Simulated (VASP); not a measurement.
# Dynamics of SnPHO3 at finite temperature, part 5 of 6

Wanted: temperature and structure of SnPHO3 along a short trajectory. The start is a cell from a database of measured crystal structures.

VASP 6.6.1; RPBE; plane waves and PAW (Sn, P, O, H).

So far. Step 4 (Relax the host again, on a new basis): The run ended after 27 ionic steps, 0.031 eV below its first step, once forces and stress met EDIFFG = -0.03.

### 6. Molecular dynamics, ensemble nve, n steps 200

File INCAR:

```
SYSTEM = SnPHO3
PREC = Normal
ENCUT = 340
EDIFF = 1E-04
NELM = 120
ISMEAR = -1
SIGMA = 0.1379
LREAL = Auto
ALGO = VeryFast
GGA = RP
NBANDS = 80
LWAVE = .FALSE.
LCHARG = .FALSE.
NCORE = 4
LASPH = .TRUE.
IBRION = 0
NSW = 200
POTIM = 0.5
TEBEG = 1600
TEEND = 1600
ISYM = 0
ISIF = 2
NELMIN = 4
MAXMIX = 40
NBLOCK = 1
RANDOM_SEED = 350738 0 0
NWRITE = 1
MDALGO = 1
ANDERSEN_PROB = 0
```

File POSCAR:

```
SnPHO3
   1.00000000000000
     3.7241125731000002   -7.2437427362999998    0.2617186694000000
     3.7241125731000002    7.2437427362999998    0.2617186694000000
    -4.4682594434000000    0.0000000000000000    8.9635601368000000
  Sn              P               O               H
     4     4    12     4
Direct
     0.9606623391645008    0.2972283390605779    0.3209805664021139
     1.0042404393224007    0.2757486265663521    0.8111149887894962
     0.2892071728710171    0.9982455177742415    0.0955263669921315
     0.3003764193809244    0.9701117578294232    0.5850461477701185
     0.3666855060485530    0.6775611651919211    0.2056938352622396
     0.3375850320233497    0.6269286555101663    0.6994020045833029
     0.6129300699006247    0.3129336241896601    0.4291867288281052
     0.6477415072008453    0.3449749074444109    0.9274166458062015
     0.2044548958868187    0.6098519268875295    0.2949809498827495
     0.1637382694609368    0.5664060582745770    0.7713202018035563
     0.5548423064302634    0.1864318000240578    0.0126483720892539
     0.5407254716341722    0.1289017900926680    0.4799820993360909
     0.4555600060126335    0.9144287834621782    0.2028187502109585
     0.4664470114035604    0.8496820436461592    0.6845145681176846
     0.8687987995823552    0.4385777434500249    0.4461108229320480
     0.8567743772964802    0.4010312352451709    0.9149831752317177
     0.2606032243526311    0.4991176999697680    0.0553897973629408
     0.2205082393832380    0.4489750598450211    0.5618063460991926
     0.4317380943012637    0.2229702980684015    0.2805715353685239
     0.4827716509810053    0.2700941329359249    0.7887746782433459
     0.5627415070052117    0.7331152173753632    0.2860219467781080
     0.4663226518045276    0.5998434180379896    0.7772777642307864
     0.6989088044209797    0.5323198852399216   -0.0008559417078856
     0.6303145648235361    0.4965051163499053    0.4874277893032087

  0.27843300E-02  0.22836934E-02 -0.14943951E-02
 -0.41449165E-02 -0.11791321E-02  0.15201188E-02
 -0.25518405E-02  0.46520031E-03  0.40646505E-02
 -0.28876515E-02 -0.59634059E-02  0.27192213E-02
  0.79556636E-02  0.71683934E-02  0.42768943E-02
 -0.49494099E-02  0.26680045E-02  0.30930791E-02
 -0.31206613E-03 -0.23492781E-02 -0.13740827E-01
  0.95803986E-02  0.21917118E-02 -0.94567510E-03
 -0.66865373E-02  0.98397105E-02 -0.81139849E-03
  0.55142647E-02  0.24508784E-02 -0.20176969E-02
  0.72744214E-02 -0.12951924E-01 -0.11319963E-01
  0.10155110E-01 -0.68533673E-02  0.25267737E-02
 -0.78203215E-02  0.45986379E-02 -0.74708401E-02
  0.10066199E-01 -0.42512238E-03  0.95190855E-02
  0.43732118E-02 -0.58178249E-02  0.28858807E-02
  0.12038918E-02 -0.52517103E-02 -0.21649210E-01
  0.72487096E-03  0.14054171E-02 -0.61502359E-02
 -0.16934237E-02 -0.78623571E-03  0.13100755E-02
 -0.59671884E-02  0.15667811E-02  0.17863290E-02
 -0.14370224E-02 -0.16236655E-01 -0.71734204E-02
 -0.39826048E-01 -0.40361272E-01  0.81494272E-02
 -0.19461226E-01 -0.25966188E-01 -0.23918758E-02
 -0.47387579E-01 -0.35244995E-01 -0.35958215E-01
 -0.28151599E-01  0.20640742E-01  0.21934822E-02

           1
  0.500000000000000
  0.10000000E+01  0.00000000E+00  0.00000000E+00  0.00000000E+00
  0.96071579E+00  0.29743943E+00  0.32088948E+00
  0.40614505E-02  0.27548825E+00  0.81121261E+00
  0.28915703E+00  0.99822748E+00  0.95755090E-01
  0.30048286E+00  0.96980657E+00  0.58520363E+00
  0.36709237E+00  0.67846283E+00  0.20589420E+00
  0.33727195E+00  0.62679973E+00  0.69958745E+00
  0.61254665E+00  0.31238805E+00  0.42844737E+00
  0.64825666E+00  0.34564134E+00  0.92732939E+00
  0.20365539E+00  0.60973161E+00  0.29496255E+00
  0.16394609E+00  0.56678305E+00  0.77119058E+00
  0.55539513E+00  0.18609061E+00  0.12010749E-01
  0.54170233E+00  0.12940560E+00  0.48007981E+00
  0.45465254E+00  0.91383874E+00  0.20244574E+00
  0.46742232E+00  0.85062801E+00  0.68498946E+00
  0.86937653E+00  0.43875390E+00  0.44624979E+00
  0.85633377E+00  0.40022812E+00  0.91381187E+00
  0.26040289E+00  0.49901437E+00  0.55055595E-01
  0.22046790E+00  0.44888045E+00  0.56188336E+00
  0.43135476E+00  0.22269511E+00  0.28069041E+00
  0.48300689E+00  0.26920864E+00  0.78839352E+00
  0.56181492E+00  0.72940269E+00  0.28661199E+00
  0.46587926E+00  0.59760771E+00  0.77722257E+00
  0.69588917E+00  0.52686746E+00  0.99738563E+00
  0.62784726E+00  0.49546254E+00  0.48765263E+00
  0.00000000E+00  0.00000000E+00  0.00000000E+00
  0.00000000E+00  0.00000000E+00  0.00000000E+00
  0.00000000E+00  0.00000000E+00  0.00000000E+00
  0.00000000E+00  0.00000000E+00  0.00000000E+00
  0.00000000E+00  0.00000000E+00  0.00000000E+00
  0.00000000E+00  0.00000000E+00  0.00000000E+00
  0.00000000E+00  0.00000000E+00  0.00000000E+00
  0.00000000E+00  0.00000000E+00  0.00000000E+00
  0.00000000E+00  0.00000000E+00  0.00000000E+00
  0.00000000E+00  0.00000000E+00  0.00000000E+00
  0.00000000E+00  0.00000000E+00  0.00000000E+00
  0.00000000E+00  0.00000000E+00  0.00000000E+00
  0.00000000E+00  0.00000000E+00  0.00000000E+00
  0.00000000E+00  0.00000000E+00  0.00000000E+00
  0.00000000E+00  0.00000000E+00  0.00000000E+00
  0.00000000E+00  0.00000000E+00  0.00000000E+00
  0.00000000E+00  0.00000000E+00  0.00000000E+00
  0.00000000E+00  0.00000000E+00  0.00000000E+00
  0.00000000E+00  0.00000000E+00  0.00000000E+00
  0.00000000E+00  0.00000000E+00  0.00000000E+00
  0.00000000E+00  0.00000000E+00  0.00000000E+00
  0.00000000E+00  0.00000000E+00  0.00000000E+00
  0.00000000E+00  0.00000000E+00  0.00000000E+00
  0.00000000E+00  0.00000000E+00  0.00000000E+00
  0.00000000E+00  0.00000000E+00  0.00000000E+00
  0.00000000E+00  0.00000000E+00  0.00000000E+00
  0.00000000E+00  0.00000000E+00  0.00000000E+00
  0.00000000E+00  0.00000000E+00  0.00000000E+00
  0.00000000E+00  0.00000000E+00  0.00000000E+00
  0.00000000E+00  0.00000000E+00  0.00000000E+00
  0.00000000E+00  0.00000000E+00  0.00000000E+00
  0.00000000E+00  0.00000000E+00  0.00000000E+00
  0.00000000E+00  0.00000000E+00  0.00000000E+00
  0.00000000E+00  0.00000000E+00  0.00000000E+00
  0.00000000E+00  0.00000000E+00  0.00000000E+00
  0.00000000E+00  0.00000000E+00  0.00000000E+00
  0.00000000E+00  0.00000000E+00  0.00000000E+00
  0.00000000E+00  0.00000000E+00  0.00000000E+00
  0.00000000E+00  0.00000000E+00  0.00000000E+00
  0.00000000E+00  0.00000000E+00  0.00000000E+00
  0.00000000E+00  0.00000000E+00  0.00000000E+00
  0.00000000E+00  0.00000000E+00  0.00000000E+00
  0.00000000E+00  0.00000000E+00  0.00000000E+00
  0.00000000E+00  0.00000000E+00  0.00000000E+00
  0.00000000E+00  0.00000000E+00  0.00000000E+00
  0.00000000E+00  0.00000000E+00  0.00000000E+00
  0.00000000E+00  0.00000000E+00  0.00000000E+00
  0.00000000E+00  0.00000000E+00  0.00000000E+00
```

File KPOINTS:

```
Automatic mesh
0
Gamma
1 1 1
0 0 0
```

PAW data sets: Sn, P, O and H (PBE family, release 64).

The run is started by

```sh
mpirun -np 4 vasp_gam
```

The log of the run:

```text
[banner, memory and clock lines left out]
running    4 mpi-ranks, on    1 nodes
 distrk:  each k-point on    4 cores,    1 groups
 distr:  one band on    4 cores,    1 groups

 POSCAR found type information on POSCAR SnP O H
 POSCAR found :  4 types and      24 ions
 [... a notice as in an earlier step ...]

 LDA part: xc-table for (Slater+PW92), standard interpolation
|                                                                             |
|           W    W    AA    RRRRR   N    N  II  N    N   GGGG   !!!           |
|           W    W   A  A   R    R  NN   N  II  NN   N  G    G  !!!           |
|           W    W  A    A  R    R  N N  N  II  N N  N  G       !!!           |
|           W WW W  AAAAAA  RRRRR   N  N N  II  N  N N  G  GGG   !            |
|           WW  WW  A    A  R   R   N   NN  II  N   NN  G    G                |
|           W    W  A    A  R    R  N    N  II  N    N   GGGG   !!!           |
|                                                                             |
|     The initial velocities result in a center-of-mass drift but there       |
|     must be no drift. The drift will be removed!                            |
|                                                                             |

 POSCAR, INCAR and KPOINTS ok, starting setup
 FFT: planning ... GRIDC
 FFT: planning ... GRID_SOFT
 FFT: planning ... GRID
 WAVECAR not read
 prediction of wavefunctions initialized - no I/O
 entering main loop
       N       E                     dE             d eps       ncg     rms          rms(c)
RMM:   1     0.171034654720E+04    0.17103E+04   -0.31462E+04    80   0.759E+02
RMM:   2     0.566580046277E+03   -0.11438E+04   -0.12006E+04    80   0.231E+02
RMM:   3     0.136384093643E+03   -0.43020E+03   -0.49045E+03    80   0.177E+02
RMM:   4    -0.639327364468E+02   -0.20032E+03   -0.17003E+03    80   0.123E+02
RMM:   5    -0.128635534004E+03   -0.64703E+02   -0.54539E+02    80   0.687E+01
RMM:   6    -0.149586496012E+03   -0.20951E+02   -0.18231E+02    80   0.391E+01
RMM:   7    -0.155943872707E+03   -0.63574E+01   -0.59646E+01    80   0.210E+01
RMM:   8    -0.158273085452E+03   -0.23292E+01   -0.21095E+01    80   0.123E+01
RMM:   9    -0.159255918588E+03   -0.98283E+00   -0.94776E+00   170   0.710E+00
RMM:  10    -0.159599512860E+03   -0.34359E+00   -0.34588E+00   186   0.325E+00
RMM:  11    -0.159621326726E+03   -0.21814E-01   -0.19467E-01   186   0.937E-01
RMM:  12    -0.159623886529E+03   -0.25598E-02   -0.25217E-02   187   0.333E-01    0.423E+01
RMM:  13    -0.140437497405E+03    0.19186E+02   -0.73722E+01   272   0.229E+01    0.191E+01
RMM:  14    -0.139398397654E+03    0.10391E+01   -0.11948E+00   164   0.363E+00    0.962E+00
RMM:  15    -0.139192710984E+03    0.20569E+00   -0.10391E+00   164   0.314E+00    0.826E-01
RMM:  16    -0.139204989808E+03   -0.12279E-01   -0.10509E-01   163   0.948E-01    0.532E-01
RMM:  17    -0.139208864010E+03   -0.38742E-02   -0.41621E-02   162   0.593E-01    0.238E-01
RMM:  18    -0.139208587074E+03    0.27694E-03   -0.11416E-02   171   0.274E-01    0.131E-01
RMM:  19    -0.139207684148E+03    0.90293E-03   -0.31933E-03   161   0.169E-01    0.322E-02
RMM:  20    -0.139207681085E+03    0.30633E-05   -0.12211E-03   157   0.735E-02    0.196E-02
RMM:  21    -0.139207659497E+03    0.21587E-04   -0.10684E-04   105   0.284E-02
      1 T=  1183. E= -.13569146E+03 F= -.13920766E+03 E0= -.13920764E+03  EK= 0.35162E+01 SP= 0.00E+00 SK= 0.00E+00
 bond charge predicted
       N       E                     dE             d eps       ncg     rms          rms(c)
RMM:   1    -0.139112276027E+03    0.95405E-01   -0.34871E+00   160   0.667E+00    0.441E-01
RMM:   2    -0.139123028861E+03   -0.10753E-01   -0.14490E-01   160   0.158E+00    0.283E-01
RMM:   3    -0.139124263839E+03   -0.12350E-02   -0.19244E-02   161   0.466E-01    0.161E-01
RMM:   4    -0.139124101859E+03    0.16198E-03   -0.35163E-03   159   0.193E-01    0.404E-02
RMM:   5    -0.139124194844E+03   -0.92985E-04   -0.13378E-03   163   0.892E-02    0.338E-02
RMM:   6    -0.139124176413E+03    0.18431E-04   -0.12276E-04   106   0.329E-02
      2 T=  1155. E= -.13568987E+03 F= -.13912418E+03 E0= -.13912416E+03  EK= 0.34343E+01 SP= 0.00E+00 SK= 0.00E+00
[... from here on, the cycles between the ionic steps are left out ...]
      4 T=  1127. E= -.13568756E+03 F= -.13903727E+03 E0= -.13903725E+03  EK= 0.33497E+01 SP= 0.00E+00 SK= 0.00E+00
      7 T=  1188. E= -.13569194E+03 F= -.13922400E+03 E0= -.13922399E+03  EK= 0.35321E+01 SP= 0.00E+00 SK= 0.00E+00
     10 T=  1217. E= -.13569230E+03 F= -.13931002E+03 E0= -.13931002E+03  EK= 0.36177E+01 SP= 0.00E+00 SK= 0.00E+00
     13 T=  1155. E= -.13569005E+03 F= -.13912488E+03 E0= -.13912487E+03  EK= 0.34348E+01 SP= 0.00E+00 SK= 0.00E+00
     16 T=  1079. E= -.13568922E+03 F= -.13889844E+03 E0= -.13889844E+03  EK= 0.32092E+01 SP= 0.00E+00 SK= 0.00E+00
     19 T=  1031. E= -.13568913E+03 F= -.13875365E+03 E0= -.13875364E+03  EK= 0.30645E+01 SP= 0.00E+00 SK= 0.00E+00
     22 T=  1018. E= -.13568909E+03 F= -.13871562E+03 E0= -.13871561E+03  EK= 0.30265E+01 SP= 0.00E+00 SK= 0.00E+00
     25 T=  1044. E= -.13569000E+03 F= -.13879474E+03 E0= -.13879473E+03  EK= 0.31047E+01 SP= 0.00E+00 SK= 0.00E+00
     28 T=  1074. E= -.13569241E+03 F= -.13888512E+03 E0= -.13888511E+03  EK= 0.31927E+01 SP= 0.00E+00 SK= 0.00E+00
     31 T=  1041. E= -.13569003E+03 F= -.13878521E+03 E0= -.13878520E+03  EK= 0.30952E+01 SP= 0.00E+00 SK= 0.00E+00
     34 T=  1050. E= -.13568890E+03 F= -.13881142E+03 E0= -.13881141E+03  EK= 0.31225E+01 SP= 0.00E+00 SK= 0.00E+00
     37 T=  1139. E= -.13569259E+03 F= -.13907860E+03 E0= -.13907859E+03  EK= 0.33860E+01 SP= 0.00E+00 SK= 0.00E+00
     40 T=  1170. E= -.13569117E+03 F= -.13916976E+03 E0= -.13916975E+03  EK= 0.34786E+01 SP= 0.00E+00 SK= 0.00E+00
     43 T=  1169. E= -.13568979E+03 F= -.13916633E+03 E0= -.13916632E+03  EK= 0.34765E+01 SP= 0.00E+00 SK= 0.00E+00
     46 T=  1191. E= -.13569015E+03 F= -.13923136E+03 E0= -.13923135E+03  EK= 0.35412E+01 SP= 0.00E+00 SK= 0.00E+00
     49 T=  1229. E= -.13569076E+03 F= -.13934598E+03 E0= -.13934597E+03  EK= 0.36552E+01 SP= 0.00E+00 SK= 0.00E+00
     52 T=  1268. E= -.13569092E+03 F= -.13946144E+03 E0= -.13946143E+03  EK= 0.37705E+01 SP= 0.00E+00 SK= 0.00E+00
     55 T=  1298. E= -.13569278E+03 F= -.13955037E+03 E0= -.13955036E+03  EK= 0.38576E+01 SP= 0.00E+00 SK= 0.00E+00
     58 T=  1251. E= -.13569395E+03 F= -.13941342E+03 E0= -.13941341E+03  EK= 0.37195E+01 SP= 0.00E+00 SK= 0.00E+00
     61 T=  1132. E= -.13568876E+03 F= -.13905375E+03 E0= -.13905374E+03  EK= 0.33650E+01 SP= 0.00E+00 SK= 0.00E+00
     64 T=  1117. E= -.13569110E+03 F= -.13901200E+03 E0= -.13901199E+03  EK= 0.33209E+01 SP= 0.00E+00 SK= 0.00E+00
     67 T=  1133. E= -.13569287E+03 F= -.13906275E+03 E0= -.13906275E+03  EK= 0.33699E+01 SP= 0.00E+00 SK= 0.00E+00
     70 T=  1085. E= -.13569087E+03 F= -.13891530E+03 E0= -.13891529E+03  EK= 0.32244E+01 SP= 0.00E+00 SK= 0.00E+00
     73 T=  1028. E= -.13569036E+03 F= -.13874689E+03 E0= -.13874688E+03  EK= 0.30565E+01 SP= 0.00E+00 SK= 0.00E+00
     76 T=   993. E= -.13569063E+03 F= -.13864410E+03 E0= -.13864407E+03  EK= 0.29535E+01 SP= 0.00E+00 SK= 0.00E+00
     79 T=   974. E= -.13569051E+03 F= -.13858634E+03 E0= -.13858628E+03  EK= 0.28958E+01 SP= 0.00E+00 SK= 0.00E+00
     82 T=   978. E= -.13569090E+03 F= -.13859795E+03 E0= -.13859782E+03  EK= 0.29070E+01 SP= 0.00E+00 SK= 0.00E+00
     85 T=   986. E= -.13569345E+03 F= -.13862390E+03 E0= -.13862367E+03  EK= 0.29304E+01 SP= 0.00E+00 SK= 0.00E+00
     88 T=   913. E= -.13569298E+03 F= -.13840650E+03 E0= -.13840615E+03  EK= 0.27135E+01 SP= 0.00E+00 SK= 0.00E+00
     91 T=   819. E= -.13568796E+03 F= -.13812262E+03 E0= -.13812219E+03  EK= 0.24347E+01 SP= 0.00E+00 SK= 0.00E+00
     94 T=   878. E= -.13569195E+03 F= -.13830186E+03 E0= -.13830143E+03  EK= 0.26099E+01 SP= 0.00E+00 SK= 0.00E+00
     97 T=   965. E= -.13569313E+03 F= -.13856080E+03 E0= -.13856045E+03  EK= 0.28677E+01 SP= 0.00E+00 SK= 0.00E+00
    100 T=   998. E= -.13569186E+03 F= -.13865863E+03 E0= -.13865839E+03  EK= 0.29668E+01 SP= 0.00E+00 SK= 0.00E+00
    103 T=  1016. E= -.13569191E+03 F= -.13871232E+03 E0= -.13871218E+03  EK= 0.30204E+01 SP= 0.00E+00 SK= 0.00E+00
    106 T=  1029. E= -.13569172E+03 F= -.13874946E+03 E0= -.13874938E+03  EK= 0.30577E+01 SP= 0.00E+00 SK= 0.00E+00
    109 T=  1053. E= -.13569114E+03 F= -.13882023E+03 E0= -.13882018E+03  EK= 0.31291E+01 SP= 0.00E+00 SK= 0.00E+00
    112 T=  1111. E= -.13569259E+03 F= -.13899436E+03 E0= -.13899433E+03  EK= 0.33018E+01 SP= 0.00E+00 SK= 0.00E+00
    115 T=  1150. E= -.13569513E+03 F= -.13911288E+03 E0= -.13911286E+03  EK= 0.34177E+01 SP= 0.00E+00 SK= 0.00E+00
    118 T=  1096. E= -.13569308E+03 F= -.13895087E+03 E0= -.13895085E+03  EK= 0.32578E+01 SP= 0.00E+00 SK= 0.00E+00
    121 T=  1067. E= -.13568959E+03 F= -.13886120E+03 E0= -.13886119E+03  EK= 0.31716E+01 SP= 0.00E+00 SK= 0.00E+00
    124 T=  1183. E= -.13569461E+03 F= -.13921027E+03 E0= -.13921026E+03  EK= 0.35157E+01 SP= 0.00E+00 SK= 0.00E+00
    127 T=  1270. E= -.13569510E+03 F= -.13946968E+03 E0= -.13946967E+03  EK= 0.37746E+01 SP= 0.00E+00 SK= 0.00E+00
    130 T=  1269. E= -.13569347E+03 F= -.13946702E+03 E0= -.13946701E+03  EK= 0.37735E+01 SP= 0.00E+00 SK= 0.00E+00
    133 T=  1235. E= -.13569264E+03 F= -.13936510E+03 E0= -.13936509E+03  EK= 0.36725E+01 SP= 0.00E+00 SK= 0.00E+00
    136 T=  1212. E= -.13569189E+03 F= -.13929468E+03 E0= -.13929467E+03  EK= 0.36028E+01 SP= 0.00E+00 SK= 0.00E+00
    139 T=  1232. E= -.13569259E+03 F= -.13935483E+03 E0= -.13935483E+03  EK= 0.36622E+01 SP= 0.00E+00 SK= 0.00E+00
    142 T=  1265. E= -.13569492E+03 F= -.13945553E+03 E0= -.13945552E+03  EK= 0.37606E+01 SP= 0.00E+00 SK= 0.00E+00
    145 T=  1220. E= -.13569640E+03 F= -.13932302E+03 E0= -.13932301E+03  EK= 0.36266E+01 SP= 0.00E+00 SK= 0.00E+00
    148 T=  1066. E= -.13569259E+03 F= -.13886039E+03 E0= -.13886037E+03  EK= 0.31678E+01 SP= 0.00E+00 SK= 0.00E+00
    151 T=   975. E= -.13569065E+03 F= -.13859022E+03 E0= -.13859018E+03  EK= 0.28996E+01 SP= 0.00E+00 SK= 0.00E+00
    154 T=  1017. E= -.13569539E+03 F= -.13871880E+03 E0= -.13871875E+03  EK= 0.30234E+01 SP= 0.00E+00 SK= 0.00E+00
    157 T=  1018. E= -.13569488E+03 F= -.13872143E+03 E0= -.13872138E+03  EK= 0.30265E+01 SP= 0.00E+00 SK= 0.00E+00
    160 T=   963. E= -.13569306E+03 F= -.13855474E+03 E0= -.13855469E+03  EK= 0.28617E+01 SP= 0.00E+00 SK= 0.00E+00
    163 T=   927. E= -.13569161E+03 F= -.13844836E+03 E0= -.13844832E+03  EK= 0.27567E+01 SP= 0.00E+00 SK= 0.00E+00
    166 T=   977. E= -.13569180E+03 F= -.13859508E+03 E0= -.13859505E+03  EK= 0.29033E+01 SP= 0.00E+00 SK= 0.00E+00
    169 T=  1102. E= -.13569376E+03 F= -.13896981E+03 E0= -.13896979E+03  EK= 0.32760E+01 SP= 0.00E+00 SK= 0.00E+00
    172 T=  1220. E= -.13569563E+03 F= -.13932378E+03 E0= -.13932377E+03  EK= 0.36282E+01 SP= 0.00E+00 SK= 0.00E+00
    175 T=  1244. E= -.13569691E+03 F= -.13939437E+03 E0= -.13939436E+03  EK= 0.36975E+01 SP= 0.00E+00 SK= 0.00E+00
    178 T=  1159. E= -.13569279E+03 F= -.13913961E+03 E0= -.13913961E+03  EK= 0.34468E+01 SP= 0.00E+00 SK= 0.00E+00
    181 T=  1139. E= -.13569261E+03 F= -.13907860E+03 E0= -.13907859E+03  EK= 0.33860E+01 SP= 0.00E+00 SK= 0.00E+00
    184 T=  1192. E= -.13569686E+03 F= -.13924086E+03 E0= -.13924085E+03  EK= 0.35440E+01 SP= 0.00E+00 SK= 0.00E+00
    187 T=  1154. E= -.13569540E+03 F= -.13912714E+03 E0= -.13912713E+03  EK= 0.34317E+01 SP= 0.00E+00 SK= 0.00E+00
    190 T=  1061. E= -.13569260E+03 F= -.13884650E+03 E0= -.13884648E+03  EK= 0.31539E+01 SP= 0.00E+00 SK= 0.00E+00
    193 T=  1030. E= -.13569152E+03 F= -.13875322E+03 E0= -.13875321E+03  EK= 0.30617E+01 SP= 0.00E+00 SK= 0.00E+00
    196 T=  1106. E= -.13569314E+03 F= -.13898195E+03 E0= -.13898193E+03  EK= 0.32888E+01 SP= 0.00E+00 SK= 0.00E+00
    199 T=  1227. E= -.13569483E+03 F= -.13934219E+03 E0= -.13934217E+03  EK= 0.36474E+01 SP= 0.00E+00 SK= 0.00E+00
 bond charge predicted
 prediction of wavefunctions
       N       E                     dE             d eps       ncg     rms          rms(c)
RMM:   1    -0.139446556716E+03   -0.10437E+00   -0.36740E-02   170   0.348E-01    0.383E-02
RMM:   2    -0.139447143848E+03   -0.58713E-03   -0.58341E-03   181   0.167E-01    0.442E-02
RMM:   3    -0.139447212118E+03   -0.68270E-04   -0.72814E-04   131   0.580E-02    0.489E-02
RMM:   4    -0.139447219820E+03   -0.77019E-05   -0.94514E-05   105   0.242E-02
    200 T=  1262. E= -.13569537E+03 F= -.13944722E+03 E0= -.13944720E+03  EK= 0.37519E+01 SP= 0.00E+00 SK= 0.00E+00
Information: wavefunction orthogonal band   80  0.8231
 bond charge predicted
 prediction of wavefunctions
 wavefunctions rotated
```

Wall time 11 min (4 MPI ranks of Intel Xeon Platinum 8175M at 2.50GHz (Skylake/Cascade Lake), shared host); peak memory 0.69 GiB; 43 min of CPU time.

[end of part 5 of 6]

[Lines on the potential files, build, host, timing and source positions are cut from VASP's logs without a mark.]

[Logs are printed without paths, hosts, clocks, repeated set-up lines and the standing remarks that a program may print on its own settings, such as how far it seeks lower states.]

[Hosts, paths, dates, database ids (printed as entryN), source tags and the programs' standing remarks are cut or masked in the printed files.]

[Runs that stopped without an error message from VASP are left out.]
